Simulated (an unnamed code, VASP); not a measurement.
# SiC (Moissanite) in two plane-wave programs, part 2 of 3

Wanted: the spread between two codes on one cell, functional and k mesh. The cell is taken from a series of runs on this material, whose earlier steps may have relaxed, scaled, displaced or heated it; both programs get it as it stands.

VASP 6.6.1 and the unnamed code.

So far: Set-up; the unnamed code: zone-centre phonons, PBEsol.

**3. VASP: zone-centre phonons, PBEsol**

Level of this step: PBEsol; plane waves and PAW (Si, C) (VASP).

The same cell, functional and mesh now go to VASP, with its own data sets.

Lines of VASP's logs that name or quote its potential files are left out.

The input, INCAR:

```
SYSTEM = SiC
PREC = Accurate
ENCUT = 600
EDIFF = 1E-08
NELM = 120
ISMEAR = 0
SIGMA = 0.01
LREAL = .FALSE.
ALGO = Normal
GGA = PS
NBANDS = 14
LORBIT = 11
LWAVE = .FALSE.
LCHARG = .FALSE.
ISIF = 2
IBRION = 8
LEPSILON = .TRUE.
LASPH = .TRUE.
GGA_COMPAT = .FALSE.
EFERMI = MIDGAP
KPAR = 2
```

The input, POSCAR:

```
SiC
1.0
    3.0760000000      0.0000000000      0.0000000000
   -1.5380000000      2.6638941420      0.0000000000
    0.0000000000      0.0000000000      5.0480000000
Si C
2 2
Direct
    0.3333333334      0.6666666668      0.0045914643
    0.6666666668      0.3333333334      0.5045914643
    0.3333333334      0.6666666668      0.3804085357
    0.6666666668      0.3333333334      0.8804085357
```

The input, KPOINTS:

```
Automatic mesh
0
Gamma
9 9 6
0 0 0
```

The projector-augmented-wave data sets are Si and C (PBE family, release 64).

Launch:

```sh
$ mpirun -np 2 vasp_std
```

The program printed:

```text
[banner, memory and clock lines left out]
running    2 mpi-ranks, on    1 nodes
 distrk:  each k-point on    1 cores,    2 groups
 distr:  one band on    1 cores,    1 groups

 POSCAR found type information on POSCAR SiC
 POSCAR found :  2 types and       4 ions
|                                                                             |
|               ----> ADVICE to this user running VASP <----                  |
|                                                                             |
|     You enforced a specific xc type in the INCAR file but a different       |
|     [... a line on the potential file left out ...]
|     I HOPE YOU KNOW WHAT YOU ARE DOING!                                     |
|                                                                             |

 LDA part: xc-table for (Slater+PW92), standard interpolation
 POSCAR, INCAR and KPOINTS ok, starting setup
 FFT: planning ... GRIDC
 FFT: planning ... GRID_SOFT
 FFT: planning ... GRID
 WAVECAR not read
 entering main loop
       N       E                     dE             d eps       ncg     rms          rms(c)
DAV:   1     0.334323434316E+02    0.33432E+02   -0.80472E+03  1344   0.116E+03
DAV:   2    -0.322614118081E+02   -0.65694E+02   -0.60142E+02  1894   0.180E+02
DAV:   3    -0.354028586817E+02   -0.31414E+01   -0.31239E+01  1866   0.375E+01
DAV:   4    -0.354327998102E+02   -0.29941E-01   -0.29935E-01  1524   0.439E+00
DAV:   5    -0.354331664779E+02   -0.36667E-03   -0.36664E-03  1860   0.460E-01    0.124E+01
DAV:   6    -0.319667620722E+02    0.34664E+01   -0.78730E+00  1728   0.171E+01    0.568E+00
DAV:   7    -0.318550840117E+02    0.11168E+00   -0.10329E+00  1832   0.622E+00    0.239E+00
DAV:   8    -0.318271236637E+02    0.27960E-01   -0.58284E-02  1596   0.157E+00    0.574E-01
DAV:   9    -0.318239172616E+02    0.32064E-02   -0.78330E-03  1710   0.601E-01    0.120E-01
DAV:  10    -0.318240429457E+02   -0.12568E-03   -0.56316E-04  1668   0.160E-01    0.533E-02
DAV:  11    -0.318240473890E+02   -0.44433E-05   -0.35361E-05  1626   0.483E-02    0.117E-02
DAV:  12    -0.318240477307E+02   -0.34177E-06   -0.22589E-06  1674   0.104E-02    0.289E-03
DAV:  13    -0.318240478898E+02   -0.15912E-06   -0.36607E-07  1764   0.363E-03    0.183E-03
DAV:  14    -0.318240478825E+02    0.73576E-08   -0.14340E-08  1306   0.920E-04
   1 F= -.31824048E+02 E0= -.31824048E+02  d E =0.000000E+00
 Linear response reoptimize wavefunctions to high precision
DAV:   1    -0.318240478785E+02    0.40111E-08   -0.12071E-08  1776   0.664E-04
DAV:   2    -0.318240478786E+02   -0.76852E-10   -0.23259E-10   912   0.129E-04
 Linear response G [H, r] |phi>, progress :
  Direction:   1
       N       E                     dE             d eps       ncg     rms
RMM:   1    -0.699011350055E+02   -0.69901E+02    0.61939E+01  3491   0.639E+01
RMM:   2    -0.517023795570E+02    0.18199E+02   -0.63645E+00  2293   0.178E+01
RMM:   3    -0.517402887171E+02   -0.37909E-01   -0.10879E-01  2423   0.213E+00
RMM:   4    -0.517401381336E+02    0.15058E-03   -0.40120E-03  2622   0.344E-01
RMM:   5    -0.517400873304E+02    0.50803E-04   -0.34983E-04  2609   0.651E-02
RMM:   6    -0.517400750034E+02    0.12327E-04   -0.46295E-05  2675   0.140E-02
RMM:   7    -0.517400723016E+02    0.27018E-05   -0.77002E-06  2627   0.324E-03
RMM:   8    -0.517400717422E+02    0.55934E-06    0.95607E-06  2555   0.815E-04
RMM:   9    -0.517400716673E+02    0.74899E-07    0.37067E-06  2144   0.243E-04
RMM:  10    -0.517400716108E+02    0.56501E-07    0.43006E-06  1786   0.941E-05
RMM:  11    -0.517400716086E+02    0.22751E-08    0.22456E-06  1655   0.592E-05
RMM:  12    -0.517400716057E+02    0.28478E-08    0.81915E-07  1572   0.489E-05
RMM:  13    -0.517400716081E+02   -0.24078E-08    0.22251E-07  1390   0.468E-05
RMM:  14    -0.517400716078E+02    0.34581E-09    0.48268E-08  1244   0.467E-05
 Linear response G [H, r] |phi>, progress :
  Direction:   2
       N       E                     dE             d eps       ncg     rms
RMM:   1    -0.811517250966E+02   -0.81152E+02   -0.11770E+02  3410   0.605E+01
RMM:   2    -0.650103792073E+02    0.16141E+02   -0.49161E+00  2273   0.162E+01
RMM:   3    -0.650528562904E+02   -0.42477E-01   -0.65531E-02  2421   0.182E+00
RMM:   4    -0.650536745065E+02   -0.81822E-03   -0.11675E-03  2558   0.271E-01
RMM:   5    -0.650537310477E+02   -0.56541E-04    0.70145E-06  2564   0.458E-02
RMM:   6    -0.650537372605E+02   -0.62127E-05    0.77974E-06  2615   0.869E-03
RMM:   7    -0.650537381231E+02   -0.86261E-06    0.25800E-07  2577   0.171E-03
RMM:   8    -0.650537383078E+02   -0.18469E-06   -0.10700E-05  2461   0.368E-04
RMM:   9    -0.650537382336E+02    0.74208E-07   -0.52648E-06  2011   0.104E-04
RMM:  10    -0.650537381100E+02    0.12357E-06   -0.22394E-07  1686   0.531E-05
RMM:  11    -0.650537381214E+02   -0.11437E-07   -0.64384E-07  1545   0.465E-05
[...]
Linear response to external field, progress :
  Direction:   1
       N       E                     dE             d eps       ncg     rms          rms(c)
RMM:   1    -0.712383396646E+00   -0.71238E+00   -0.28647E+00  8210   0.366E+00
RMM:   2    -0.729639070951E+00   -0.17256E-01   -0.71274E-03  6682   0.537E-01    0.122E+00
RMM:   3    -0.711893621661E+00    0.17745E-01   -0.14651E-02  6766   0.670E-01    0.717E-01
[...]
RMM:   7    -0.778683761198E+00   -0.80520E-04   -0.29391E-07  2417   0.413E-03    0.204E-03
RMM:   8    -0.778745276105E+00   -0.61515E-04   -0.86677E-08  2457   0.215E-03    0.206E-04
RMM:   9    -0.778746177356E+00   -0.90125E-06    0.71133E-10  2490   0.291E-04    0.633E-05
RMM:  10    -0.778746540511E+00   -0.36316E-06    0.17455E-08  2051   0.848E-05    0.133E-05
RMM:  11    -0.778746604282E+00   -0.63771E-07   -0.18209E-12  1317   0.297E-05    0.275E-06
 change of polarisation eV/A/(eV/A) component  3 :    -0.189    -0.115     1.464
 dielectric tensor                  component  3 :    -0.825    -0.502     7.405
 Linear response DOF=           4
 Linear response progress:
  Degree of freedom:   1/  4
       N       E                     dE             d eps       ncg     rms          rms(c)
RMM:   1    -0.172952385425E-01   -0.17295E-01    0.61638E-04 16906   0.941E-01
RMM:   2    -0.146533646624E-01    0.26419E-02   -0.95663E-04 11243   0.237E-01    0.128E-01
RMM:   3    -0.145426909970E-01    0.11067E-03    0.17342E-05 11753   0.603E-02    0.730E-02
RMM:   4    -0.145836107242E-01   -0.40920E-04   -0.83143E-06 11245   0.567E-02    0.901E-03
RMM:   5    -0.145664811126E-01    0.17130E-04   -0.53334E-06 12098   0.112E-02    0.183E-03
RMM:   6    -0.145651888486E-01    0.12923E-05    0.38108E-07 12553   0.157E-03    0.917E-04
RMM:   7    -0.145638368009E-01    0.13520E-05   -0.30749E-07 12681   0.419E-04    0.618E-05
RMM:   8    -0.145638204975E-01    0.16303E-07    0.53390E-08 12748   0.821E-05    0.205E-05
RMM:   9    -0.145638526991E-01   -0.32202E-07    0.62306E-08 12866   0.272E-05    0.443E-06
RMM:  10    -0.145638477637E-01    0.49354E-08    0.18865E-08 12829   0.797E-06    0.135E-06
 first order change of Fermi-energy  -0.84192E+00
 force on displaced ion       1 direction 1 : -20.012  -0.002  -0.000
 Born effective charge ion    1 direction 1 :   2.660  -0.000  -0.000
 Linear response progress:
  Degree of freedom:   2/  4
       N       E                     dE             d eps       ncg     rms          rms(c)
RMM:   1    -0.323734284088E-01   -0.32373E-01    0.68235E-02  4530   0.143E+00
RMM:   2    -0.275467757854E-01    0.48267E-02   -0.24925E-03  2849   0.383E-01    0.151E-01
RMM:   3    -0.270523639914E-01    0.49441E-03   -0.33392E-04  2960   0.123E-01    0.798E-02
RMM:   4    -0.268834614023E-01    0.16890E-03   -0.21019E-04  3061   0.702E-02    0.292E-02
RMM:   5    -0.268561193637E-01    0.27342E-04   -0.12053E-04  3100   0.266E-02    0.566E-03
RMM:   6    -0.268506304537E-01    0.54889E-05    0.54327E-07  3015   0.722E-03    0.173E-03
RMM:   7    -0.268506048602E-01    0.25593E-07   -0.39605E-06  3163   0.191E-03    0.558E-04
RMM:   8    -0.268510446646E-01   -0.43980E-06   -0.11329E-06  3158   0.734E-04    0.210E-04
RMM:   9    -0.268509426581E-01    0.10201E-06   -0.25988E-07  3196   0.259E-04    0.387E-05
RMM:  10    -0.268510522682E-01   -0.10961E-06   -0.98373E-07  3224   0.744E-05    0.180E-05
RMM:  11    -0.268510670291E-01   -0.14761E-07   -0.13258E-07  3221   0.248E-05    0.445E-06
RMM:  12    -0.268510552404E-01    0.11789E-07   -0.36124E-08  3186   0.694E-06    0.134E-06
RMM:  13    -0.268510502178E-01    0.50226E-08   -0.10328E-08  2881   0.247E-06    0.483E-07
 first order change of Fermi-energy  -0.40078E+00
 force on displaced ion       1 direction 3 :   0.000  -0.000 -27.005
 Born effective charge ion    1 direction 3 :   0.000   0.000   2.866
 Linear response progress:
  Degree of freedom:   3/  4
       N       E                     dE             d eps       ncg     rms          rms(c)
RMM:   1    -0.127235239384E+00   -0.12724E+00    0.64898E-02 14804   0.203E+00
RMM:   2    -0.124347620266E+00    0.28876E-02   -0.36649E-03 11095   0.419E-01    0.199E-01
RMM:   3    -0.124396190715E+00   -0.48570E-04   -0.10159E-03 10834   0.187E-01    0.997E-02
RMM:   4    -0.125438585672E+00   -0.10424E-02   -0.89748E-04 11037   0.161E-01    0.187E-02
RMM:   5    -0.125360919397E+00    0.77666E-04   -0.13165E-05 12039   0.261E-02    0.291E-03
RMM:   6    -0.125397456164E+00   -0.36537E-04   -0.13690E-07 12603   0.523E-03    0.914E-04
RMM:   7    -0.125391908093E+00    0.55481E-05    0.22733E-06 12761   0.105E-03    0.236E-04
RMM:   8    -0.125392999193E+00   -0.10911E-05   -0.20408E-07 12716   0.267E-04    0.397E-05
RMM:   9    -0.125392890533E+00    0.10866E-06   -0.99757E-08 12870   0.788E-05    0.668E-06
RMM:  10    -0.125393001049E+00   -0.11052E-06   -0.17796E-08 12940   0.246E-05    0.443E-06
RMM:  11    -0.125392949597E+00    0.51451E-07   -0.30024E-08 12487   0.104E-05    0.682E-07
RMM:  12    -0.125392960258E+00   -0.10661E-07   -0.37380E-09 11427   0.332E-06    0.353E-07
RMM:  13    -0.125392955806E+00    0.44520E-08   -0.19402E-09  8488   0.161E-06    0.519E-08
 first order change of Fermi-energy  -0.45065E+00
 force on displaced ion       3 direction 1 : -19.398  -0.000  -0.000
 Born effective charge ion    3 direction 1 :  -2.673   0.000  -0.000
 Linear response progress:
  Degree of freedom:   4/  4
       N       E                     dE             d eps       ncg     rms          rms(c)
RMM:   1    -0.139219151433E+00   -0.13922E+00    0.88971E-02  3729   0.211E+00
RMM:   2    -0.134692440793E+00    0.45267E-02   -0.15497E-03  2860   0.437E-01    0.213E-01
RMM:   3    -0.134391164201E+00    0.30128E-03   -0.20153E-03  2934   0.230E-01    0.105E-01
RMM:   4    -0.134976191164E+00   -0.58503E-03   -0.45361E-04  2939   0.113E-01    0.376E-02
RMM:   5    -0.135165437573E+00   -0.18925E-03   -0.20332E-05  2944   0.335E-02    0.837E-03
RMM:   6    -0.135186944043E+00   -0.21506E-04    0.17337E-07  3143   0.644E-03    0.216E-03
RMM:   7    -0.135167364184E+00    0.19580E-04    0.20600E-06  2961   0.286E-03    0.580E-04
RMM:   8    -0.135171689735E+00   -0.43256E-05   -0.53419E-07  3235   0.823E-04    0.175E-04
RMM:   9    -0.135171538421E+00    0.15131E-06    0.59559E-11  3232   0.214E-04    0.484E-05
RMM:  10    -0.135171343446E+00    0.19497E-06    0.39852E-08  3159   0.782E-05    0.117E-05
RMM:  11    -0.135171406311E+00   -0.62865E-07    0.17464E-08  3302   0.257E-05    0.355E-06
RMM:  12    -0.135171394297E+00    0.12014E-07   -0.42642E-09  3199   0.716E-06    0.103E-06
RMM:  13    -0.135171395160E+00   -0.86271E-09    0.21080E-09  2791   0.240E-06    0.456E-07
 first order change of Fermi-energy   0.40077E+00
 force on displaced ion       3 direction 3 :  -0.000   0.000 -24.103
 Born effective charge ion    3 direction 3 :   0.000  -0.000  -2.866
 Born effective charges drift removed
 Linear response finished
```

[end of part 2 of 3]

[Lines on the potential files, build, host, timing and source positions are cut from VASP's logs without a mark.]

[Logs are printed without paths, hosts, clocks, repeated set-up lines and the standing remarks that a program may print on its own settings, such as how far it seeks lower states.]

[Hosts, paths, dates, database ids (printed as entryN), source tags and the programs' standing remarks are cut or masked in the printed files.]

[VASP runs that did not converge can be left out without a line of their own.]
